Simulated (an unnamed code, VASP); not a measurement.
# ZrO2: VASP beside the unnamed code

One calculation is typed for both programs; each brings its own data sets and cutoff. How far apart do they land?

Program: the unnamed code. Level of theory: plane waves, with VASP 6.6.1 beside it; single point at PBEsol, single point at LDA and single point at r2SCAN. Results are calculated unless marked as measured.

## 1. Starting point

The structure is cubic, space group Fm-3m (No. 225). Conventional cell: a = 5.143 Å, b = 5.143 Å, c = 5.143 Å, α = 90.00°, β = 90.00°, γ = 90.00°. Zr has 8 O at 2.23 Å nearest. Nearest to O lie 4 Zr at 2.23 Å. Farther neighbours and most contacts between anions are not listed.

## 2. The unnamed code: single point, PBEsol

The unnamed code runs on its default PAW (the set named soft_2) files.

A single point gives forces, pressure and levels at one fixed geometry, so differences don't come from the geometry; what else differs is listed under the comparison.

File input.yaml:

```yaml
crystal:
  lattice:
    - [0.0, 2.571675, 2.571675]
    - [2.571675, 0.0, 2.571675]
    - [2.571675, 2.571675, 0.0]
  atoms:
    - { symbol: Zr, position: [0.0, 0.0, 0.0] }
    - { symbol: O, position: [0.75, 0.75, 0.75] }
    - { symbol: O, position: [0.25, 0.25, 0.25] }
hamiltonian:
  xc: pbesol
  pseudopotentials: { kind: paw }
kpoints:
  mp_grid: { grid: [8, 8, 8] }
scf:
  occupations: { method: gaussian, width: 0.05 }
  n_extra_bands: 4
output:
  forces: true
  stress: true
  eigenvalues: true
  write_density: true
  write_potential: true
  elf: true
  volumetric_format: npy
```

On the command line:

```console
$ dft run input.yaml --threads 2 --pin off --max-ram 4608MiB --backend cpu --events-out ev --progress --plain --runs-dir out
```

Numbers of over 12 decimals in the logs are rounded to 6 here.

The program printed:

```text
scf.n_extra_bands = 4 over 12 filled bands (N_el = 24.0): the run solves 16 bands
Engine: dft, aarch64-unknown-linux-gnu
Pseudopotentials: kind: paw
Pseudopotential: Zr, paw, valence charge 12, recommended cutoff 420 eV (normal), Zr.paw
Pseudopotential: O, paw, valence charge 6, recommended cutoff 420 eV (normal), O.paw
Functional definition: PBEsol
  exchange = pbesol_x
  correlation = pbesol_c
Crystal: 3 atoms, lattice volume = 34.016 Å³
Basis set: ecut = 420 eV, 645 PW (Γ), exchange–correlation on 50×50×50 points (8 copies of the dense FFT grid, shifted against one another)
Bands: 16, of which v1, the nominal top of the filled ones, is band 12 counted from 1 (11 counted from 0)
Symmetry: 48 space group operations
Space group: Fm-3m (ITA 225), of the structure as read, at distance tolerance 3.2e-5 Å
k-points: 29 of 512
Non-local potential: Zr, projectors of the file, l = 0: 3, l = 1: 2, l = 2: 2, l = 3: 2
Non-local potential: O, projectors of the file, l = 0: 2, l = 1: 2, l = 2: 1
PAW form: soft (Blöchl's): semilocal exchange-correlation on the pseudo side does not see the compensation charge
PAW frozen core: Zr, regenerated for the run's functional, and the local potential with it (the file was generated under x = pbe(κ = 0.804, μ = 0.219515), c = pbe(β = 0.066725))
PAW frozen core: O, regenerated for the run's functional, and the local potential with it (the file was generated under x = pbe(κ = 0.804, μ = 0.219515), c = pbe(β = 0.066725))
PAW one-centre angular grid: Zr, 590 points (default); XC on 64 Gauss nodes
PAW one-centre angular grid: O, 110 points (default); XC on 64 Gauss nodes
Initial density: superposition of atomic densities (neutral atoms: chi_scale 0, normalization atom), corrected by the library's trained network
Initial wavefunctions: pseudopotential atomic-orbital guess
Functional: x = pbesol(κ = 0.804, μ = 0.123457), c = pbesol(β = 0.046)
SCF iter   1: F=—  HF=-5255.592773 eV  |F-HF|=—  |Δ(HF+E_count)|=         —  Δρ=1.64e-2  dr2=7.48e-2  ethr=1.77e-3  ⟨swp⟩=5.4  Hψ=2118  notcnv=0
preconditioner: auto → none  [insulator: Δε(μ)=3.001 eV  Ē_g=16.891 eV  σ=0.050 eV  W_gap=1.00  n_scr=14 (ndim 8)  ℏωp=29.9 eV  f_vac=0.027  D(μ)=0.00/eV (n_scr^D=0)  ε∞_Penn≈4.1]
SCF iter   2: F=—  HF=-5255.585210 eV  |F-HF|=—  |Δ(HF+E_count)|=   7.56e-3  Δρ=1.20e-2  dr2=4.31e-2  ethr=3.12e-4  ⟨swp⟩=2.0  Hψ=1029  notcnv=0
SCF iter   3: F=—  HF=-5255.574261 eV  |F-HF|=—  |Δ(HF+E_count)|=   1.09e-2  Δρ=1.37e-3  dr2=4.56e-4  ethr=1.80e-4  ⟨swp⟩=2.0  Hψ=753  notcnv=0
SCF iter   4: F=—  HF=-5255.574196 eV  |F-HF|=—  |Δ(HF+E_count)|=   6.53e-5  Δρ=3.68e-4  dr2=1.86e-5  ethr=1.90e-6  ⟨swp⟩=2.0  Hψ=753  notcnv=0
SCF iter   5: F=—  HF=-5255.574230 eV  |F-HF|=—  |Δ(HF+E_count)|=   3.41e-5  Δρ=5.72e-5  dr2=7.93e-7  ethr=7.74e-8  ⟨swp⟩=2.4  Hψ=699  notcnv=0
SCF iter   6: F=-5255.574230 eV  HF=-5255.574230 eV  |F-HF|=3.13e-10  |Δ(HF+E_count)|=   1.05e-7  Δρ=7.43e-6  dr2=9.02e-9  ethr=4.17e-10  ⟨swp⟩=9.1  Hψ=3204  notcnv=0
SCF 1 converged in 6 iterations: F = -5255.574230 eV  dr2 = 9.02e-9
  greatest PAW one-centre occupation: 0.996 electrons in one spin orbital (limit 2), on the Zr atom at site 0 (counted from 0), in its partial waves of l = 0
SCF converged after 6 iterations
Free energy (F): -5255.574230 eV
Harris-Foulkes:  -5255.574230 eV  (|F-HF|=3.13e-10)
Internal energy: -5255.574230 eV  (E = F + TS)
E sigma→0 (E₀):  -5255.574230 eV
Fermi energy:    13.114099 eV
--- Per-component energies (eV) ---
  E_band       = -75.315138
  E_kinetic    = 682.928549
  E_local      = -1162.110071  (includes V_loc(G=0)·N_el)
  E_nonlocal   = 173.277378
  E_hartree    = 380.376136
  E_xc         = -307.798967
  E_vxc        = -379.479568  (∫ρ·V_xc dr)
  E_paw        = -3203.059738  (= ΣΔE_a)
  E_vpaw       = -150.687358  (= ΣTr[D̂ρ^β])
  E_aug_tail   = 0.004975  (compensation charges beyond the density's cutoff)
  E_ewald      = -1819.428788
  E_core_change = 0.236296  (= ΣΔE_core)
  E_smearing   = -0.000000  (= −TS)
  E_closure    = 0.000000  (closes the sum)
  Σ components = -5255.574230   (vs F -5255.574230, Δ=0.00e0)
--- Forces (eV/Å), atoms counted from 1 ---
  atom   1  Zr    -0.00000000    -0.00000000    -0.00000000
  atom   2  O     -0.00000000     0.00000000    -0.00000000
  atom   3  O      0.00000000     0.00000000    -0.00000000
  max |Σ_I F_I| component: 8.10e-18 eV/Å
--- Stress (GPa, compression-positive) ---
      -10.763517       0.000000      -0.000000
        0.000000     -10.763517      -0.000000
       -0.000000      -0.000000     -10.763517
  P = ⅓ Tr σ = -10.7635 GPa (-107.635 kbar)
--- Band table (eV; the first three rows and the last of 29) ---
  k-point 0: bands = [... 8 lower, 6.4078, 10.9812, 10.9812, 10.9812, 14.7158, 14.7158, 17.6512, 20.5346]
  k-point 1: bands = [... 8 lower, 6.8071, 10.6066, 10.7066, 10.7066, 14.9918, 14.9918, 18.1353, 20.0278]
  k-point 2: bands = [... 8 lower, 7.7526, 9.8682, 10.2232, 10.2232, 15.3861, 15.3861, 18.0222, 19.9090]
  k-point 28: bands = [... 8 lower, 9.1606, 9.1606, 10.1604, 11.3162, 15.7559, 15.8889, 17.5243, 17.5243]
```

Wall time 0.87 s (2 threads of Arm Neoverse V1, shared host); peak memory 0.26 GiB; 1.5 s of CPU time.

Reading the cycles: dr2 is the Hartree energy of the density residual (eV), the measure of convergence; HF is the Harris–Foulkes estimate of the energy, which meets the free energy F at convergence.

The run ends at a pressure of -10.76 GPa.

## 3. VASP: single point, PBEsol

The same cell, functional, mesh and smearing now go to VASP, with its own data sets and cutoff.

Lines of VASP's logs that name or quote its potential files are left out.

File INCAR:

```
SYSTEM = ZrO2
PREC = Accurate
ENCUT = 520
EDIFF = 1E-05
NELM = 100
ISMEAR = 0
SIGMA = 0.05
LREAL = .FALSE.
ALGO = Normal
GGA = PS
NBANDS = 18
LASPH = .TRUE.
LORBIT = 11
LWAVE = .FALSE.
LCHARG = .FALSE.
KPAR = 4
```

File POSCAR:

```
ZrO2
1.0
    0.0000000000      2.5716750000      2.5716750000
    2.5716750000      0.0000000000      2.5716750000
    2.5716750000      2.5716750000      0.0000000000
Zr O
1 2
Direct
    0.0000000000      0.0000000000      0.0000000000
    0.7500000000      0.7500000000      0.7500000000
    0.2500000000      0.2500000000      0.2500000000
```

File KPOINTS:

```
Automatic mesh
0
Gamma
8 8 8
0 0 0
```

PAW data sets: Zr_sv and O (PBE family, release 64).

On the command line:

```console
$ mpirun -np 4 vasp_std
```

The program printed:

```text
[banner, memory and clock lines left out]
running    4 mpi-ranks, on    1 nodes
 distrk:  each k-point on    1 cores,    4 groups
 distr:  one band on    1 cores,    1 groups

 POSCAR found type information on POSCAR ZrO
 POSCAR found :  2 types and       3 ions
|                                                                             |
|               ----> ADVICE to this user running VASP <----                  |
|                                                                             |
|     You enforced a specific xc type in the INCAR file but a different       |
|     [... a line on the potential file left out ...]
|     I HOPE YOU KNOW WHAT YOU ARE DOING!                                     |
|                                                                             |

 LDA part: xc-table for (Slater+PW92), standard interpolation
 POSCAR, INCAR and KPOINTS ok, starting setup
 FFT: planning ... GRIDC
 FFT: planning ... GRID_SOFT
 FFT: planning ... GRID
 WAVECAR not read
 entering main loop
       N       E                     dE             d eps       ncg     rms          rms(c)
DAV:   1     0.184218008296E+03    0.18422E+03   -0.14250E+04  1044   0.135E+03
DAV:   2    -0.270935570986E+02   -0.21131E+03   -0.20577E+03  1378   0.359E+02
DAV:   3    -0.356152248742E+02   -0.85217E+01   -0.84876E+01  1452   0.688E+01
DAV:   4    -0.358081192169E+02   -0.19289E+00   -0.19270E+00  1382   0.881E+00
DAV:   5    -0.358125474149E+02   -0.44282E-02   -0.44278E-02  1330   0.115E+00    0.230E+01
DAV:   6    -0.300324021692E+02    0.57801E+01   -0.23954E+01  1090   0.393E+01    0.846E+00
DAV:   7    -0.299323300385E+02    0.10007E+00   -0.13223E+00  1398   0.831E+00    0.639E+00
DAV:   8    -0.298783427695E+02    0.53987E-01   -0.23235E-01  1082   0.459E+00    0.739E-01
DAV:   9    -0.298762268093E+02    0.21160E-02   -0.20089E-02  1340   0.110E+00    0.446E-01
DAV:  10    -0.298769996488E+02   -0.77284E-03   -0.39584E-03  1108   0.647E-01    0.177E-01
DAV:  11    -0.298770317449E+02   -0.32096E-04   -0.12606E-03  1068   0.330E-01    0.161E-01
DAV:  12    -0.298769429271E+02    0.88818E-04   -0.32089E-04  1124   0.160E-01    0.689E-03
DAV:  13    -0.298769432944E+02   -0.36733E-06   -0.40654E-06   690   0.197E-02
   1 F= -.29876943E+02 E0= -.29876943E+02  d E =-.356442E-21
```

OUTCAR, selected parts (step 3):

```text
ion  position               nearest neighbor table
   1  0.000  0.000  0.000-   2 2.23   2 2.23   2 2.23   2 2.23   3 2.23   3 2.23   3 2.23   3 2.23

  LATTYP: Found a face centered cubic cell.
 ALAT       =     5.1433500000

 Subroutine GETGRP returns: Found 48 space group operations
 (whereof 48 operations were pure point group operations)

The static configuration has the point symmetry O_h .

 Found     29 irreducible k-points:

   k-points           NKPTS =     29   k-points in BZ     NKDIM =     29   number of bands    NBANDS=     18

   dimension x,y,z NGX =    28 NGY =   28 NGZ =   28
   dimension x,y,z NGXF=    56 NGYF=   56 NGZF=   56

   ENCUT  =  520.0 eV  38.22 Ry    6.18 a.u.   6.76  6.76  6.76*2*pi/ulx,y,z

   NELECT =      24.0000    total number of electrons

 k-points in reciprocal lattice and weights: Automatic mesh
   0.00000000  0.00000000  0.00000000       0.002
   0.12500000  0.00000000  0.00000000       0.016
   0.25000000  0.00000000  0.00000000       0.016
   0.37500000  0.00000000  0.00000000       0.016
   0.50000000  0.00000000  0.00000000       0.008
   0.12500000  0.12500000  0.00000000       0.012
   0.25000000  0.12500000  0.00000000       0.047
   0.37500000  0.12500000  0.00000000       0.047
   0.50000000  0.12500000  0.00000000       0.047
[...]
-0.37500000  0.50000000  0.12500000       0.023
  -0.25000000  0.50000000  0.25000000       0.012

 average (electrostatic) potential at core
       1 -76.1707       2 -66.8732       3 -66.8732

 E-fermi :   7.0572

 k-point     1 :       0.0000    0.0000    0.0000
  band No.  band energies     occupation
    ...
      8       1.6325      2.00000
      9       1.6325      2.00000
     10       6.2094      2.00000
     11       6.2094      2.00000
     12       6.2094      2.00000
     13       9.9375      0.00000
     14       9.9375      0.00000
     15      12.8807      0.00000
     16      15.7682      0.00000
     17      15.7682      0.00000
    ...

 k-point     2 :       0.1250    0.0000    0.0000
  band No.  band energies     occupation
    ...
      8       1.7783      2.00000
      9       2.0330      2.00000
     10       5.8345      2.00000
     11       5.9337      2.00000
     12       5.9337      2.00000
     13      10.2151      0.00000
     14      10.2151      0.00000
     15      13.3638      0.00000
     16      15.2611      0.00000
     17      15.5502      0.00000
    ...

 k-point     3 :       0.2500    0.0000    0.0000
  band No.  band energies     occupation
    ...
      8       2.1364      2.00000
      9       2.9786      2.00000
     10       5.0961      2.00000
     11       5.4491      2.00000
     12       5.4491      2.00000
     13      10.6117      0.00000
     14      10.6117      0.00000
     15      13.2487      0.00000
     16      15.1413      0.00000
     17      15.1413      0.00000
    ...

  Total       -2.2015500     -2.2015500     -2.2015500      0.0000000      0.0000000     -0.0000000
  in kB     -103.6957324   -103.6957324   -103.6957324      0.0000000      0.0000000     -0.0000000
  external PRESSURE =    -103.6957324 kB  Pullay stress =       0.0000000 kB

  energy-cutoff  :      520.00
  volume of cell :       34.02
      direct lattice vectors                 reciprocal lattice vectors
     0.000000000  2.571675000  2.571675000    -0.194425812  0.194425812  0.194425812
     2.571675000  0.000000000  2.571675000     0.194425812 -0.194425812  0.194425812
     2.571675000  2.571675000  0.000000000     0.194425812  0.194425812 -0.194425812

 POSITION                                       TOTAL-FORCE (eV/Angst)
 -----------------------------------------------------------------------------------
      0.00000      0.00000      0.00000        -0.000000      0.000000     -0.000000
      3.85751      3.85751      3.85751         0.000000     -0.000000      0.000000
      1.28584      1.28584      1.28584        -0.000000      0.000000     -0.000000
 -----------------------------------------------------------------------------------
    total drift:                                0.000000      0.000000      0.000000

  FREE ENERGIE OF THE ION-ELECTRON SYSTEM (eV)
  ---------------------------------------------------
  free  energy   TOTEN  =       -29.8769432944 eV

  energy  without entropy=      -29.8769432944  energy(sigma->0) =      -29.87694329

 total charge
# of ion       s       p       d       tot
------------------------------------------
    1        2.166   6.040   1.281   9.486
    2        1.557   3.498   0.000   5.056
    3        1.557   3.498   0.000   5.056
--------------------------------------------------
tot          5.280  13.037   1.281  19.598

[... 3 further parts left out ...]
```

The run ends at a pressure of -10.37 GPa.

## 4. Side by side

Known differences besides the PAW data sets themselves: the cutoff is 420 eV in the unnamed code and 520 eV in VASP; the unnamed code makes its cores anew for this functional, VASP keeps those of its PBE data sets. Total energies have different zeros and are not compared.

The two programs side by side:

| quantity | unnamed code | VASP | difference |
| --- | --- | --- | --- |
| pressure (GPa) | -10.76 | -10.37 | -0.39 |
| gap on the k mesh (eV) | 3.204 | 3.199 | +0.005 |

The unnamed code's pressure holds a Pulay correction of 0.71 GPa; VASP's holds none.

## 5. Further runs

An all-electron run, which needs no data sets, serves as referee.

| run | difference in gap on the k mesh (eV) |
| --- | --- |
| as above | 0.0045 |
| unnamed code's all-electron LAPW method | 0.0049 |

The further unnamed-code run took 7.2 s on 2 threads of Arm Neoverse V1, shared host.

## 6. The unnamed code: single point, LDA

With cell and atoms fixed, the geometry can't cause a difference; cores, projectors, grids and the points listed under the comparison can. The cell compared in this pair holds 32.79 Å³, against 34.02 Å³ for the pair before.

The cell is a member of a volume series, scaled by 1.03 from a relaxed one, so a pressure remains.

File input.yaml:

```yaml
crystal:
  lattice:
    - [0.0, 2.54037107, 2.54037107]
    - [2.54037107, 0.0, 2.54037107]
    - [2.54037107, 2.54037107, 0.0]
  atoms:
    - { symbol: Zr, position: [0.0, 0.0, 0.0] }
    - { symbol: O, position: [0.75, 0.75, 0.75] }
    - { symbol: O, position: [0.25, 0.25, 0.25] }
hamiltonian:
  xc: lda
  pseudopotentials: { kind: paw }
kpoints:
  mp_grid: { grid: [8, 8, 8] }
scf:
  occupations: { method: gaussian, width: 0.03 }
  n_extra_bands: 4
output:
  forces: true
  stress: true
  eigenvalues: true
```

On the command line:

```console
$ dft run input.yaml --threads 2 --pin off --max-ram 4608MiB --backend cpu --events-out ev --progress --plain --runs-dir out
```

The program printed:

```text
[...]
Crystal: 3 atoms, lattice volume = 32.788 Å³
Basis set: ecut = 420 eV, 645 PW (Γ)
Bands: 16, of which v1, the nominal top of the filled ones, is band 12 counted from 1 (11 counted from 0)
Symmetry: 48 space group operations
[...]
k-points: 29 of 512
[...]
--- Band table (eV; the first three rows and the last of 29) ---
  k-point 0: bands = [... 8 lower, 6.5631, 11.3292, 11.3292, 11.3292, 15.1363, 15.1363, 18.2886, 21.3328]
  k-point 1: bands = [... 8 lower, 6.9944, 10.9562, 11.0394, 11.0394, 15.4357, 15.4357, 18.7609, 20.7904]
  k-point 2: bands = [... 8 lower, 8.0018, 10.2143, 10.5401, 10.5401, 15.8617, 15.8617, 18.6420, 20.6604]
  k-point 28: bands = [... 8 lower, 9.4652, 9.4652, 10.4816, 11.6692, 16.2383, 16.3933, 18.2281, 18.2281]
[key lines of the parts left out:]
SCF converged after 6 iterations
Free energy (F): -5193.522701 eV
Fermi energy:    13.505332 eV
P = ⅓ Tr σ = -8.2055 GPa (-82.055 kbar)
```

It took 0.65 s on 2 threads; peak memory 0.24 GiB; 1.1 s of CPU time.

The run ends at a pressure of -8.21 GPa.

## 7. VASP: single point, LDA

The same cell, functional (in two slightly different forms), mesh and smearing now go to VASP, with its own data sets and cutoff.

The input asks for a relaxation, which ended at its first step since no free force or stress exceeded the threshold; so it serves as a single point.

File INCAR:

```
SYSTEM = ZrO2
PREC = Accurate
ENCUT = 560
EDIFF = 1E-07
NELM = 100
ISMEAR = 0
SIGMA = 0.03
LREAL = .FALSE.
ALGO = Normal
GGA = CA
NBANDS = 18
LASPH = .TRUE.
LORBIT = 11
LWAVE = .FALSE.
LCHARG = .FALSE.
KPAR = 4
IBRION = 2
NSW = 50
ISIF = 4
EDIFFG = -0.002
```

File POSCAR:

```
ZrO2
1.0
    0.0000000000      2.5403710739      2.5403710739
    2.5403710739      0.0000000000      2.5403710739
    2.5403710739      2.5403710739      0.0000000000
Zr O
1 2
Direct
    0.0000000000      0.0000000000      0.0000000000
    0.7500000000      0.7500000000      0.7500000000
    0.2500000000      0.2500000000      0.2500000000
```

KPOINTS is that of step 3.

Potentials, in the order of the species: Zr_sv and O (LDA family, release 64).

On the command line:

```console
$ mpirun -np 4 vasp_std
```

The program printed:

```text
[banner, memory and clock lines left out]
running    4 mpi-ranks, on    1 nodes
[...]
LDA part: xc-table for (Slater(with rela. corr.)+CA(PZ))
 , standard interpolation
 POSCAR, INCAR and KPOINTS ok, starting setup
[...]
entering main loop
       N       E                     dE             d eps       ncg     rms          rms(c)
DAV:   1     0.193125676995E+03    0.19313E+03   -0.15111E+04  1044   0.146E+03
DAV:   2    -0.275445390260E+02   -0.22067E+03   -0.21491E+03  1274   0.366E+02
DAV:   3    -0.371769071881E+02   -0.96324E+01   -0.95916E+01  1358   0.744E+01
DAV:   4    -0.375320071877E+02   -0.35510E+00   -0.35484E+00  1482   0.110E+01
[...]
DAV:  13    -0.313479013470E+02   -0.54433E-09   -0.31570E-06  1272   0.170E-02    0.401E-03
DAV:  14    -0.313479012447E+02    0.10233E-06   -0.51072E-07  1232   0.521E-03    0.430E-03
DAV:  15    -0.313479012216E+02    0.23140E-07   -0.62554E-08   542   0.252E-03
   1 F= -.31347901E+02 E0= -.31347901E+02  d E =-.313479E+02
[...]
reached required accuracy - stopping structural energy minimisation
```

Hardware: 4 MPI ranks of AMD EPYC 9R45 (Zen 5), shared host.

OUTCAR, selected parts (step 7):

```text
  Total       -1.5382104     -1.5382104     -1.5382104     -0.0000000      0.0000000      0.0000000
  in kB      -75.1631307    -75.1631307    -75.1631307     -0.0000000      0.0000000      0.0000000
  external PRESSURE =     -75.1631307 kB  Pullay stress =       0.0000000 kB

 POSITION                                       TOTAL-FORCE (eV/Angst)
 -----------------------------------------------------------------------------------
      0.00000      0.00000      0.00000        -0.000000      0.000000     -0.000000
      3.81056      3.81056      3.81056        -0.000000     -0.000000     -0.000000
      1.27019      1.27019      1.27019         0.000000      0.000000      0.000000
 -----------------------------------------------------------------------------------
    total drift:                                0.000000      0.000000      0.000000

  FREE ENERGIE OF THE ION-ELECTRON SYSTEM (eV)
  ---------------------------------------------------
  free  energy   TOTEN  =       -31.3479012216 eV

  energy  without entropy=      -31.3479012216  energy(sigma->0) =      -31.34790122

 reached required accuracy - stopping structural energy minimisation

[... 1 part as in an earlier step ...]

[... 2 further parts left out ...]
[key lines of the parts left out:]
E-fermi :   7.2945
```

## 8. Comparison

What differs besides the data sets and the points named for the pairs above, as far as they apply: the two LDA forms differ slightly; the cutoff is 420 eV in the unnamed code and 560 eV in VASP; the unnamed code makes its cores anew for this functional, VASP keeps those of its LDA data sets. Total energies have different zeros and are not compared.

Compared:

| quantity | unnamed code | VASP | difference |
| --- | --- | --- | --- |
| pressure (GPa) | -8.21 | -7.52 | -0.69 |
| gap on the k mesh (eV) | 3.262 | 3.245 | +0.017 |

The unnamed code's pressure holds a Pulay correction of 0.97 GPa; VASP's holds none.

## 9. What moves the difference

An all-electron run, which needs no data sets, serves as referee.

| run | difference in gap on the k mesh (eV) |
| --- | --- |
| as above | 0.017 |
| unnamed code's all-electron LAPW method | 0.017 |

The further unnamed-code run took 7 s on 2 threads of Arm Neoverse V1, shared host.

(Continued in part 2 of 2.)

[Lines on the potential files, build, host, timing and source positions are cut from VASP's logs without a mark.]

[Logs are printed without paths, hosts, clocks, repeated set-up lines and the standing remarks that a program may print on its own settings, such as how far it seeks lower states.]

[Hosts, paths, dates, database ids (printed as entryN), source tags and the programs' standing remarks are cut or masked in the printed files.]
